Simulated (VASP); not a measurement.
# YbAl2Si2 (P-3m1) in VASP: a series of runs, part 2 of 2

VASP 6.6.1.

### 3 Single point, LDA

Input file INCAR:

```
SYSTEM = YbAl2Si2
PREC     = Accurate       ! precision mode
ENCUT    = 600            ! plane-wave cutoff, eV
EDIFF    = 1E-6           ! SCF threshold, eV
ISMEAR   = -1             ! smearing method
SIGMA    = 0.1            ! smearing width, eV
LREAL    = .FALSE.        ! projectors in reciprocal space
LASPH    = .TRUE.         ! aspherical terms in the spheres
NELM     = 200            ! most SCF steps
ALGO     = Normal         ! electronic algorithm
ISIF     = 2              ! what is computed and relaxed
LWAVE    = .FALSE.        ! write WAVECAR
LCHARG   = .FALSE.        ! write CHGCAR
GGA      = CA             ! functional
NBANDS   = 27             ! bands
GGA_COMPAT= .FALSE.      
LMAXMIX  = 6              ! l up to which the mixer works
```

Input file KPOINTS:

```
regular mesh
0
G
  5 5 3
  0 0 0
```

Input file POSCAR:

```
YbAl2Si2
1.0
    4.1485700000      0.0000000000      0.0000000000
   -2.0742900000      3.5927700000      0.0000000000
    0.0000000000      0.0000000000      7.0517100000
Yb Al Si
1 2 2
Direct
    0.0000000000      0.0000000000      0.0000000000
    0.6666666667      0.3333333333      0.3683500000
    0.3333333333      0.6666666667      0.6316500000
    0.6666666667      0.3333333333      0.7383400000
    0.3333333333      0.6666666667      0.2616600000
```

Potentials or basis: VASP PAW PBE potentials, release 64 (Yb, Al, Si).

The run is started by

```bash
$ cat potpaw_PBE.64/Yb/POTCAR potpaw_PBE.64/Al/POTCAR potpaw_PBE.64/Si/POTCAR > POTCAR
$ mpirun -np 1 vasp_std > vasp.out
```

OUTCAR:

```text
SYSTEM = YbAl2Si2
   PREC = Accurate
   ENCUT = 600
   EDIFF = 1E-6
   ISMEAR = -1
   LREAL = .FALSE.
   LASPH = .TRUE.
   NELM = 200
   ISIF = 2
   GGA = CA

 ion  position               nearest neighbor table
   1  0.000  0.000  0.000-   4 3.02   5 3.02   5 3.02   4 3.02   4 3.02   5 3.02   3 3.53   2 3.53
                             3 3.53   2 3.53   2 3.53   3 3.53
   2  0.667  0.333  0.368-   5 2.51   5 2.51   5 2.51   4 2.61   3 3.03   3 3.03   3 3.03   1 3.53
                             1 3.53   1 3.53
   3  0.333  0.667  0.632-   4 2.51   4 2.51   4 2.51   5 2.61   2 3.03   2 3.03   2 3.03   1 3.53
                             1 3.53   1 3.53
   4  0.667  0.333  0.738-   3 2.51   3 2.51   3 2.51   2 2.61   1 3.02   1 3.02   1 3.02
   5  0.333  0.667  0.262-   2 2.51   2 2.51   2 2.51   3 2.61   1 3.02   1 3.02   1 3.02

  LATTYP: Found a hexagonal cell.
 ALAT       =     4.1485700000
 C/A-ratio  =     1.6997929407

  Lattice vectors:

 A1 = (   4.1485700000,   0.0000000000,   0.0000000000)
 A2 = (  -2.0742900000,   3.5927700000,   0.0000000000)
 A3 = (   0.0000000000,   0.0000000000,   7.0517100000)

[... 166 lines left out ...]

 E-fermi :   4.9556     XC(G=0): -10.0450

 val. band max:        4.9289851335   @ k =   0.4000   0.0000   0.3333
 cond. band min:       5.0174823151   @ k =   0.0000   0.4000   0.3333
 fundamental gap:      0.0884971816
 Fermi energy:         4.9556463769

 k-point     1 :       0.0000    0.0000    0.0000
  band No.  band energies     occupation
      1     -46.3104      2.00000
      2     -18.8456      2.00000
      3     -18.7626      2.00000
      4     -18.7626      2.00000
      5      -5.5813      2.00000
      6      -3.3395      2.00000
[... 349 lines left out ...]
     26       9.7484      0.00000
     27      10.5840      0.00000

------------------------ aborting loop because EDIFF is reached ----------------------------------------

  FORCE on cell =-STRESS in cart. coord.  units (eV):
  Direction    XX          YY          ZZ          XY          YZ          ZX
  --------------------------------------------------------------------------------------
  -------------------------------------------------------------------------------------
  Total       -1.9230003     -1.9230035     -4.6545126      0.0000027     -0.0000000      0.0000000
  in kB      -29.3134981    -29.3135469    -70.9516518      0.0000408     -0.0000000      0.0000000
  external PRESSURE =     -43.1928989 kB  Pullay stress =       0.0000000 kB

 VOLUME and BASIS-vectors are now :
 -----------------------------------------------------------------------------
  energy-cutoff  :      600.00
  volume of cell :      105.10
      direct lattice vectors                 reciprocal lattice vectors
     4.148570000  0.000000000  0.000000000     0.241046915  0.139168721  0.000000000
    -2.074290000  3.592770000  0.000000000     0.000000000  0.278336771  0.000000000
     0.000000000  0.000000000  7.051710000     0.000000000  0.000000000  0.141809575

 POSITION                                       TOTAL-FORCE (eV/Angst)
 -----------------------------------------------------------------------------------
      0.00000      0.00000      0.00000        -0.000000      0.000000      0.000000
      2.07428      1.19759      2.59750         0.000000     -0.000000     -0.099980
     -0.00000      2.39518      4.45421         0.000000      0.000000      0.099980
      2.07428      1.19759      5.20656        -0.000000     -0.000000      0.130602
     -0.00000      2.39518      1.84515        -0.000000      0.000000     -0.130602
 -----------------------------------------------------------------------------------
    total drift:                                0.000000      0.000000     -0.000000

  FREE ENERGIE OF THE ION-ELECTRON SYSTEM (eV)
  ---------------------------------------------------
  free  energy   TOTEN  =       -26.0838377310 eV

  energy  without entropy=      -25.9548757343  energy(sigma->0) =      -26.01935673
```

stdout:

```text
POSCAR found type information on POSCAR YbAlSi
 POSCAR found :  3 types and       5 ions
 scaLAPACK will be used
 -----------------------------------------------------------------------------
|                                                                             |
|                                                                             |
|     You enforced a specific xc type in the INCAR file but a different       |
|     I HOPE YOU KNOW WHAT YOU ARE DOING!                                     |
|                                                                             |
 -----------------------------------------------------------------------------

 LDA part: xc-table for (Slater(with rela. corr.)+CA(PZ))
 , standard interpolation
 POSCAR, INCAR and KPOINTS ok, starting setup
 FFT: planning ... GRIDC
 FFT: planning ... GRID_SOFT
 FFT: planning ... GRID
 WAVECAR not read
 entering main loop
```

Run time: 3.7 min. Hardware: 1 thread of Intel Xeon 8481C, shared host; peak memory 0.25 GiB.

What came out:

```yaml
Free_energy: -26.0838 eV
Pressure: -4.3 GPa
Largest_force: 0.131 eV/Å
Band_gap_on_the_k_mesh: zero (bands 19 and 20 overlap by 0.79 eV)
```

Forces in eV/Å, atoms in the order of the input:
```
Yb   0.000  0.000  0.000
Al   0.000  0.000 -0.100
Al   0.000  0.000  0.100
Si   0.000  0.000  0.131
Si   0.000  0.000 -0.131
```

Stress tensor (GPa, compression positive):
```
-2.93  0.00  0.00
 0.00 -2.93  0.00
 0.00  0.00 -7.10
```

Levels at points of the mesh, in eV from the Fermi level:
```
           k point  band 15  band 16  band 17  band 18  band 19  band 20  band 21  band 22  band 23  band 24
(0.00, 0.00, 0.00)    -0.48    -0.42     0.11     0.48     0.48     1.10     1.12     1.86     1.86     2.67
```

Caveat: the cell stands under tension; the PAW data sets were made with another functional, which shifts forces and pressure a little; spin-orbit coupling is left out, which moves the levels of the heavy elements. Spin polarisation is off, so any magnetic state and its effect on volume and gap are missing.

### 4 Single point, LDA

Input file INCAR:

```
SYSTEM = YbAl2Si2
ALGO     = Normal         ! electronic algorithm
EDIFF    = 1E-6           ! SCF threshold, eV
ENCUT    = 600            ! plane-wave cutoff, eV
GGA      = CA             ! functional
GGA_COMPAT= .False.      
ISIF     = 2              ! what is computed and relaxed
ISMEAR   = -1             ! smearing method
LASPH    = .True.         ! aspherical terms in the spheres
LCHARG   = .False.        ! write CHGCAR
LMAXMIX  = 6              ! l up to which the mixer works
LREAL    = .False.        ! projectors in reciprocal space
LWAVE    = .False.        ! write WAVECAR
NBANDS   = 27             ! bands
NELM     = 200            ! most SCF steps
PREC     = Accurate       ! precision mode
SIGMA    = 0.1            ! smearing width, eV
```

Input file KPOINTS:

```
k-points
0
Gamma
  8 8 4
  0 0 0
```

POSCAR is that of step 3.

The run is started by

```bash
$ cat potpaw_PBE.64/Yb/POTCAR potpaw_PBE.64/Al/POTCAR potpaw_PBE.64/Si/POTCAR > POTCAR
$ mpirun -np 1 vasp_std > vasp.out
```

Run time: 12 min. Hardware: 1 thread of Intel Xeon 8481C, shared host; peak memory 0.31 GiB.

Results (log left out):

```yaml
Free_energy: -26.1173 eV
Pressure: -4.3 GPa
Largest_force: 0.180 eV/Å
Band_gap_on_the_k_mesh: zero (bands 19 and 20 overlap by 0.80 eV)
```

Forces in eV/Å, atoms in the order of the input:
```
Yb   0.000  0.000  0.000
Al   0.000  0.000 -0.122
Al   0.000  0.000  0.122
Si   0.000  0.000  0.180
Si   0.000  0.000 -0.180
```

Stress tensor (GPa, compression positive):
```
-3.23  0.00  0.00
 0.00 -3.23  0.00
 0.00  0.00 -6.50
```

Levels at points of the mesh, in eV from the Fermi level:
| k point | band 17 | band 18 | band 19 | band 20 | band 21 | band 22 |
| --- | --- | --- | --- | --- | --- | --- |
| (0.00, 0.00, 0.00) | -0.03 | 0.36 | 0.36 | 0.97 | 1.00 | 1.73 |
| (0.50, 0.00, 0.00) | -0.49 | -0.48 | -0.45 | -0.44 | 1.77 | 2.32 |
| (0.00, 0.00, 0.50) | -0.43 | -0.38 | -0.38 | 0.32 | 1.49 | 1.49 |
| (0.50, 0.00, 0.50) | -0.48 | -0.41 | -0.31 | -0.02 | 0.50 | 1.31 |

Caveat: the cell stands under tension; the PAW data sets were made with another functional, which shifts forces and pressure a little; spin-orbit coupling is left out, which moves the levels of the heavy elements. Spin polarisation is off, so any magnetic state and its effect on volume and gap are missing.

### 5 Summary

```csv
k mesh,gap on the mesh (eV),pressure (GPa),largest force (eV/Å)
2 × 2 × 1,none,-7.4,0.22
5 × 5 × 3,none,-4.3,0.13
8 × 8 × 4,none,-4.3,0.18
```

Alike in all rows: task single point; level LDA; potentials or basis VASP PAW PBE potentials, release 64 (Yb, Al, Si); no spin polarisation; cell as given; cutoff (eV) 600; smearing fermi-dirac 0.1 eV.

Caveats: some runs use coarse meshes; the PAW data sets were made with another functional, which shifts forces and pressure a little; spin-orbit coupling is left out, which moves the levels of the heavy elements; the cell stands under tension (at least some runs).

Total energies depend on the potentials used, so only differences within one code and one set of settings carry meaning.

The gap in the log of VASP goes by the Fermi energy; the results here count the filled bands.